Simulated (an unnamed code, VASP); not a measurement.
# MgTe in two plane-wave programs

Aim: how closely do two programs agree when they are given the same cell, functional and k mesh? The cell is taken from a series of runs on this material, whose earlier steps may have relaxed, scaled, displaced or heated it; both programs get it as it stands.

Main program and level: unnamed code; plane waves, with VASP 6.6.1 beside it; PBE.

**1. The structure**

The structure is cubic, space group F-43m (No. 216). Conventional cell: a = 6.591 Å, b = 6.591 Å, c = 6.591 Å, α = 90.00°, β = 90.00°, γ = 90.00°. Nearest to Te lie 4 Mg at 2.85 Å. Mg has 4 Te at 2.85 Å nearest. Farther neighbours and most contacts between anions are not listed.

Coordinates:

```cif
data_structure
_symmetry_space_group_name_H-M 'F-43m'
_symmetry_Int_Tables_number 216
_cell_length_a 6.5908
_cell_length_b 6.5908
_cell_length_c 6.5908
_cell_angle_alpha 90.000
_cell_angle_beta 90.000
_cell_angle_gamma 90.000
_cell_volume 286.29
loop_
_atom_site_label
_atom_site_type_symbol
_atom_site_symmetry_multiplicity
_atom_site_Wyckoff_symbol
_atom_site_fract_x
_atom_site_fract_y
_atom_site_fract_z
_atom_site_occupancy
Te1 Te 4 d 0.25000 0.25000 0.75000 1
Mg1 Mg 4 a 0.00000 0.00000 0.00000 1
```

**2. The unnamed code: single point, PBE**

The unnamed code runs on its default PAW (the set named soft_2) files.

With cell and atoms fixed, the geometry can't cause a difference; cores, projectors, grids and the points listed under the comparison can.

Contents of input.yaml:

```yaml
crystal:
  lattice:
    - [0.0, 3.2953874429, 3.2953874429]
    - [3.2953874429, 0.0, 3.2953874429]
    - [3.2953874429, 3.2953874429, 0.0]
  atoms:
    - { symbol: Te, position: [0.25, 0.25, 0.25] }
    - { symbol: Mg, position: [0.0, 0.0, 0.0] }
kpoints:
  mp_grid: { grid: [7, 7, 7] }
scf:
  occupations: { method: fixed }
hamiltonian:
  xc: pbe
  pseudopotentials: { kind: paw }
output:
  optics:
    e_range: [0, 14]
    de: 0.05
    sigma: 0.1
    nscf_kmesh: { grid: [6, 6, 6] }
    bands: { spectra_wanted_up_to: 14 }
```

Command:

```bash
> dft run input.yaml --threads 4 --pin off --max-ram 8192MiB --backend cpu --events-out ev --progress --plain --runs-dir out
```

Numbers of over 12 decimals in the logs are rounded to 6 here.

What it wrote:

```text
Engine: dft, x86_64-unknown-linux-gnu
Pseudopotentials: kind: paw
Pseudopotential: Te, paw, valence charge 16, recommended cutoff 420 eV (normal), Te.paw
Pseudopotential: Mg, paw, valence charge 10, recommended cutoff 420 eV (normal), Mg.paw
Functional definition: PBE
  parameter kappa = 0.804
  parameter beta = 0.066725
  exchange = pbe_x(kappa = kappa, mu = beta*pi^2/3)
  correlation = pbe_c(beta = beta)
Crystal: 2 atoms, lattice volume = 71.573 Å³
Basis set: ecut = 420 eV, 1411 PW (Γ)
Bands: 17, of which v1, the nominal top of the filled ones, is band 13 counted from 1 (12 counted from 0)
Symmetry: 24 space group operations
Space group: F-43m (ITA 216), of the structure as read, at distance tolerance 4.2e-5 Å
k-points: 20 of 343 (time reversal used)
Non-local potential: Te, projectors of the file, l = 0: 2, l = 1: 2, l = 2: 2, l = 3: 2
Non-local potential: Mg, projectors of the file, l = 0: 3, l = 1: 2, l = 2: 1
PAW form: soft (Blöchl's): semilocal exchange-correlation on the pseudo side does not see the compensation charge
PAW one-centre angular grid: Te, 590 points (default); XC on 64 Gauss nodes
PAW one-centre angular grid: Mg, 110 points (default); XC on 64 Gauss nodes
Initial density: superposition of atomic densities (neutral atoms: chi_scale 0, normalization atom), corrected by the library's trained network
Initial wavefunctions: pseudopotential atomic-orbital guess
Functional: x = pbe(κ = 0.804, μ = 0.219515), c = pbe(β = 0.066725)
SCF iter   1: F=—  HF=-8905.515142 eV  |F-HF|=—  |Δ(HF+E_count)|=         —  Δρ=8.81e-4  dr2=1.14e-3  ethr=1.77e-3  ⟨swp⟩=5.0  Hψ=1540  notcnv=0  defer=36
preconditioner: auto → none  [insulator: Δε(μ)=2.152 eV  Ē_g=8.899 eV  n_scr=14 (ndim 8)  ℏωp=12.4 eV  f_vac=0.133  ε∞_Penn≈2.9]
SCF iter   2: F=—  HF=-8905.513260 eV  |F-HF|=—  |Δ(HF+E_count)|=   1.88e-3  Δρ=2.84e-4  dr2=7.65e-5  ethr=4.39e-6  ⟨swp⟩=2.5  Hψ=738  notcnv=0  defer=36
SCF iter   3: F=—  HF=-8905.513280 eV  |F-HF|=—  |Δ(HF+E_count)|=   1.98e-5  Δρ=9.03e-5  dr2=4.62e-6  ethr=2.94e-7  ⟨swp⟩=2.1  Hψ=464  notcnv=0  defer=36
SCF iter   4: F=—  HF=-8905.513286 eV  |F-HF|=—  |Δ(HF+E_count)|=   5.55e-6  Δρ=3.42e-5  dr2=1.24e-6  ethr=1.78e-8  ⟨swp⟩=2.0  Hψ=581  notcnv=0  defer=25
SCF iter   5: F=—  HF=-8905.513285 eV  |F-HF|=—  |Δ(HF+E_count)|=   3.87e-7  Δρ=5.36e-6  dr2=1.60e-8  ethr=4.75e-9  ⟨swp⟩=3.0  Hψ=517  notcnv=0  defer=1
SCF iter   6: F=—  HF=-8905.513286 eV  |F-HF|=—  |Δ(HF+E_count)|=   5.03e-8  Δρ=8.15e-7  dr2=4.57e-10  ethr=6.16e-11  ⟨swp⟩=2.9  Hψ=594  notcnv=0  defer=1
SCF iter   7: F=—  HF=-8905.513286 eV  |F-HF|=—  |Δ(HF+E_count)|=  6.66e-10  Δρ=2.54e-7  dr2=5.80e-11  ethr=1.76e-12  ⟨swp⟩=2.0  Hψ=585  notcnv=0  defer=1
SCF iter   8: F=-8905.513286 eV  HF=-8905.513286 eV  |F-HF|=0.00e0  |Δ(HF+E_count)|=  3.64e-12  Δρ=4.53e-8  dr2=1.59e-12  ethr=1.00e-12  ⟨swp⟩=5.5  Hψ=1289  notcnv=0
SCF 1 converged in 8 iterations: F = -8905.513286 eV  dr2 = 1.59e-12
  greatest PAW one-centre occupation: 1.000 electrons in one spin orbital (limit 2), on the Mg atom at site 1 (counted from 0), in its partial waves of l = 0
NSCF: frozen V_eff on 16 k-points
NSCF: frozen V_eff on 1 k-points
[...]
output.optics: what the bands over the 34 summed would add to eps1, eps2 and the energy-loss function is held between a lower and an upper bound (8 Lanczos steps). eps1, eps2 and their loss function (loss_summed_bands) are given on every row as the summed bands alone make them. Along an axis, on a row where the two bounds hold the loss function to about 1 % of the greater of itself and 0.5 % of |1/eps|, its cell (loss_completed) is given, with the completed eps1 and eps2 that it is formed of (a cell that is left empty reads nan in the table and null in the record). The two bounds hold it so along every axis on all 281 rows up to 14.000 eV. [rest of the remark cut]
SCF converged after 8 iterations
Free energy (F): -8905.513286 eV
Harris-Foulkes:  -8905.513286 eV  (|F-HF|=0.00e0)
Internal energy: -8905.513286 eV  (E = F + TS)
E sigma→0 (E₀):  -8905.513286 eV
Fermi energy:    3.762568 eV
--- Per-component energies (eV) ---
  E_band       = -682.018571
  E_kinetic    = 255.361934
  E_local      = -3377.136760  (includes V_loc(G=0)·N_el)
  E_nonlocal   = -214.211605
  E_hartree    = 1602.499710
  E_xc         = -152.694414
  E_vxc        = -140.775484  (∫ρ·V_xc dr)
  E_paw        = -4955.956356  (= ΣΔE_a)
  E_vpaw       = -410.255905  (= ΣTr[D̂ρ^β])
  E_aug_tail   = -0.000188  (compensation charges beyond the density's cutoff)
  E_ewald      = -2063.375607
  E_smearing   = -0.000000  (= −TS)
  E_closure    = 0.000000  (closes the sum)
  Σ components = -8905.513286   (vs F -8905.513286, Δ=0.00e0)
--- Band table (eV; the first three rows and the last of 20) ---
  k-point 0: bands = [... 9 lower, -6.2303, 3.7626, 3.7626, 3.7626, 5.9307, 9.1492, 9.1492, 9.1492]
  k-point 1: bands = [... 9 lower, -6.1453, 2.8592, 3.6797, 3.6797, 6.6832, 9.0870, 9.3451, 9.3451]
  k-point 2: bands = [... 9 lower, -5.9375, 1.6249, 3.5123, 3.5123, 7.0094, 9.4600, 9.4600, 9.9675]
  k-point 19: bands = [... 9 lower, -5.5572, 1.2021, 1.9848, 2.6735, 7.9523, 9.1286, 10.0864, 10.5661]
```

The job ended after 15 s (4 threads of AMD EPYC (Zen 3), shared host; peak memory 0.61 GiB).

**3. VASP: single point, PBE**

The same cell, functional and mesh now go to VASP, with its own data sets.

Lines of VASP's logs that name or quote its potential files are left out.

Contents of INCAR:

```
PREC = Accurate ; ENCUT = 520
EDIFF = 1E-7 ; ISMEAR = 0
SIGMA = 0.01 ; LREAL = False
LASPH = True ; NELM = 80
ALGO = Normal ; ISIF = 2
LWAVE = False ; LCHARG = True
GGA = PE ; LELF = True
LVHAR = True ; NBANDS = 11
```

Contents of POSCAR:

```
MgTe
1.0
    0.0000000000      3.2953874429      3.2953874429
    3.2953874429      0.0000000000      3.2953874429
    3.2953874429      3.2953874429      0.0000000000
Te Mg
1 1
Direct
    0.2500000000      0.2500000000      0.2500000000
    0.0000000000      0.0000000000      0.0000000000
```

Contents of KPOINTS:

```
regular mesh
0
Gamma
  7 7 7
```

PAW data sets: Te and Mg (PBE family, release 64).

Command:

```bash
> mpirun -np 1 vasp_std > vasp.out
```

What it wrote:

```text
[banner, memory and clock lines left out]
POSCAR found type information on POSCAR TeMg
 POSCAR found :  2 types and       2 ions
 LDA part: xc-table for (Slater+PW92), standard interpolation
 POSCAR, INCAR and KPOINTS ok, starting setup
 FFT: planning ... GRIDC
 FFT: planning ... GRID_SOFT
 FFT: planning ... GRID
 WAVECAR not read
 entering main loop
N       E                     dE             d eps       ncg     rms          rms(c)
DAV:   1     0.216613033394E+02    0.21661E+02   -0.29505E+03   440   0.537E+02
DAV:   2    -0.509454308091E+01   -0.26756E+02   -0.25154E+02   550   0.808E+01
DAV:   3    -0.658137374614E+01   -0.14868E+01   -0.14847E+01   561   0.206E+01
DAV:   4    -0.660294760359E+01   -0.21574E-01   -0.21573E-01   534   0.295E+00
DAV:   5    -0.660332522469E+01   -0.37762E-03   -0.37762E-03   538   0.365E-01    0.275E+00
DAV:   6    -0.641513538214E+01    0.18819E+00   -0.35369E-01   473   0.197E+00    0.176E+00
DAV:   7    -0.638946011800E+01    0.25675E-01   -0.20776E-01   514   0.162E+00    0.922E-01
DAV:   8    -0.639333520771E+01   -0.38751E-02   -0.12767E-02   479   0.531E-01    0.189E-01
DAV:   9    -0.639318321657E+01    0.15199E-03   -0.59178E-04   509   0.115E-01    0.785E-02
DAV:  10    -0.639335456409E+01   -0.17135E-03   -0.35502E-04   488   0.854E-02    0.452E-02
DAV:  11    -0.639334244797E+01    0.12116E-04   -0.37452E-05   514   0.217E-02    0.886E-03
DAV:  12    -0.639334473696E+01   -0.22890E-05   -0.82874E-06   506   0.118E-02    0.686E-03
DAV:  13    -0.639334494815E+01   -0.21119E-06   -0.92790E-07   518   0.418E-03    0.241E-03
DAV:  14    -0.639334492285E+01    0.25309E-07   -0.50049E-08   512   0.115E-03
   1 F= -.63933449E+01 E0= -.63933449E+01  d E =-.259472E-41
```

From OUTCAR (step 3):

```text
 ion  position               nearest neighbor table
   1  0.250  0.250  0.250-   2 2.85   2 2.85   2 2.85   2 2.85
   2  0.000  0.000  0.000-   1 2.85   1 2.85   1 2.85   1 2.85

----------------------------------------------------------------------------------------

  volume of cell :      71.5730

  direct lattice vectors                    reciprocal lattice vectors
     0.000000000  3.295387443  3.295387443    -0.151727227  0.151727227  0.151727227
     3.295387443  0.000000000  3.295387443     0.151727227 -0.151727227  0.151727227
     3.295387443  3.295387443  0.000000000     0.151727227  0.151727227 -0.151727227

 Following reciprocal coordinates:
            Coordinates               Weight
  0.000000  0.000000  0.000000      1.000000
  0.142857  0.000000  0.000000      8.000000
  0.285714  0.000000  0.000000      8.000000
  0.428571  0.000000  0.000000      8.000000
  0.142857  0.142857  0.000000      6.000000
  0.285714  0.142857  0.000000     24.000000
  0.428571  0.142857  0.000000     24.000000
 -0.428571  0.142857  0.000000     24.000000
 -0.285714  0.142857  0.000000     24.000000
 -0.142857  0.142857  0.000000     12.000000
  0.285714  0.285714  0.000000      6.000000
  0.428571  0.285714  0.000000     24.000000
 -0.428571  0.285714  0.000000     24.000000
 -0.285714  0.285714  0.000000     12.000000
  0.428571  0.428571  0.000000      6.000000
 -0.428571  0.428571  0.000000     12.000000
  0.428571  0.285714  0.142857     24.000000
 -0.428571  0.285714  0.142857     48.000000
 -0.428571  0.428571  0.142857     24.000000
 -0.285714  0.428571  0.142857     24.000000
   k-points           NKPTS =     20   k-points in BZ     NKDIM =     20   number of bands    NBANDS=     11
   number of dos      NEDOS =    301   number of ions     NIONS =      2
   total plane-waves  NPLWV =  46656
   dimension x,y,z NGX =    36 NGY =   36 NGZ =   36
   dimension x,y,z NGXF=    72 NGYF=   72 NGZF=   72
   ions per type =               1   1
   NGX,Y,Z   is equivalent  to a cutoff of  12.84, 12.84, 12.84 a.u.
[...]
11      10.0989      0.00000

 k-point     4 :       0.4286    0.0000    0.0000
  band No.  band energies     occupation
      1      -8.0382      2.00000
      2      -1.4333      2.00000
      3       1.0983      2.00000
      4       1.0983      2.00000
      5       4.5597      0.00000
      6       6.9751      0.00000
      7       6.9751      0.00000
      8       8.6196      0.00000
      9      10.4738      0.00000
     10      10.9829      0.00000
     11      10.9829      0.00000

 k-point     5 :       0.1429    0.1429    0.0000
  band No.  band energies     occupation
      1      -8.4054      2.00000
      2       0.5546      2.00000
      3       1.2117      2.00000
      4       1.2117      2.00000
      5       4.7297      0.00000
      6       6.1889      0.00000
      7       7.3848      0.00000
      8       7.3848      0.00000
      9       8.5072      0.00000
     10      10.1942      0.00000
     11      11.0350      0.00000

 k-point     6 :       0.2857    0.1429    0.0000
  band No.  band energies     occupation
      1      -8.2375      2.00000
      2      -0.3750      2.00000
      3       0.9970      2.00000
      4       1.0028      2.00000
      5       5.2660      0.00000
      6       6.1784      0.00000
      7       7.3827      0.00000
      8       7.7576      0.00000
      9       8.8596      0.00000
     10      10.3683      0.00000
     11      11.2944      0.00000

------------------------ aborting loop because EDIFF is reached ----------------------------------------

  FORCE on cell =-STRESS in cart. coord.  units (eV):
  Direction    XX          YY          ZZ          XY          YZ          ZX
  --------------------------------------------------------------------------------------
  augment   -25.99452   -25.99452   -25.99452    -0.00001    -0.00001    -0.00001
  -------------------------------------------------------------------------------------
  Total       -0.5351613     -0.5351613     -0.5351613     -0.0000000     -0.0000000      0.0000000
  in kB      -11.9796961    -11.9796961    -11.9796961     -0.0000000     -0.0000000      0.0000000
  external PRESSURE =     -11.9796961 kB  Pullay stress =       0.0000000 kB

 VOLUME and BASIS-vectors are now :
 -----------------------------------------------------------------------------
  energy-cutoff  :      520.00
  volume of cell :       71.57
      direct lattice vectors                 reciprocal lattice vectors
     0.000000000  3.295387443  3.295387443    -0.151727227  0.151727227  0.151727227
     3.295387443  0.000000000  3.295387443     0.151727227 -0.151727227  0.151727227
     3.295387443  3.295387443  0.000000000     0.151727227  0.151727227 -0.151727227

 POSITION                                       TOTAL-FORCE (eV/Angst)
 -----------------------------------------------------------------------------------
      1.64769      1.64769      1.64769        -0.000000     -0.000000     -0.000000
      0.00000      0.00000      0.00000         0.000000      0.000000      0.000000
 -----------------------------------------------------------------------------------
    total drift:                                0.000000      0.000000      0.000000

  FREE ENERGIE OF THE ION-ELECTRON SYSTEM (eV)
  ---------------------------------------------------
  free  energy   TOTEN  =        -6.3933449228 eV

  energy  without entropy=       -6.3933449228  energy(sigma->0) =       -6.39334492

[... 14 further parts left out ...]
```

The run ends at a pressure of -1.20 GPa.

**4. Differences**

Known differences besides the potentials themselves: fixed occupations in the unnamed code, narrow Gaussian smearing in VASP; the data sets hold 26 valence electrons in the unnamed code (on its default PAW (the set named soft_2) files) and 8 in VASP; the cutoff is 420 eV in the unnamed code and 520 eV in VASP. Total energies have different zeros and are not compared.

The two programs side by side:

```tsv
quantity	unnamed code	VASP	difference
gap on the k mesh (eV)	2.168	2.157	+0.011
```

A gap on the mesh is an upper bound, since the band edges may lie between its points.

**5. Summary of results**

```json
{
 "difference in gap on the k mesh (single point, PBE)": "0.011 eV"
}
```

**Reading.** The difference in gap on the k mesh is 0.011 eV (single point, PBE), within the 0.08 eV picked in this series as the mark of a large difference. The data sets hold unlike numbers of valence electrons (26 in the unnamed code and 8 in VASP), so part of the differences may come from the potentials. Such differences can come from data sets, numerical settings and the points named under the comparisons, not from the functional's error against experiment.

[Lines on the potential files, build, host, timing and source positions are cut from VASP's logs without a mark.]

[Logs are printed without paths, hosts, clocks, repeated set-up lines and the standing remarks that a program may print on its own settings, such as how far it seeks lower states.]

[Hosts, paths, dates, database ids (printed as entryN), source tags and the programs' standing remarks are cut or masked in the printed files.]

[VASP runs that did not converge can be left out without a line of their own.]
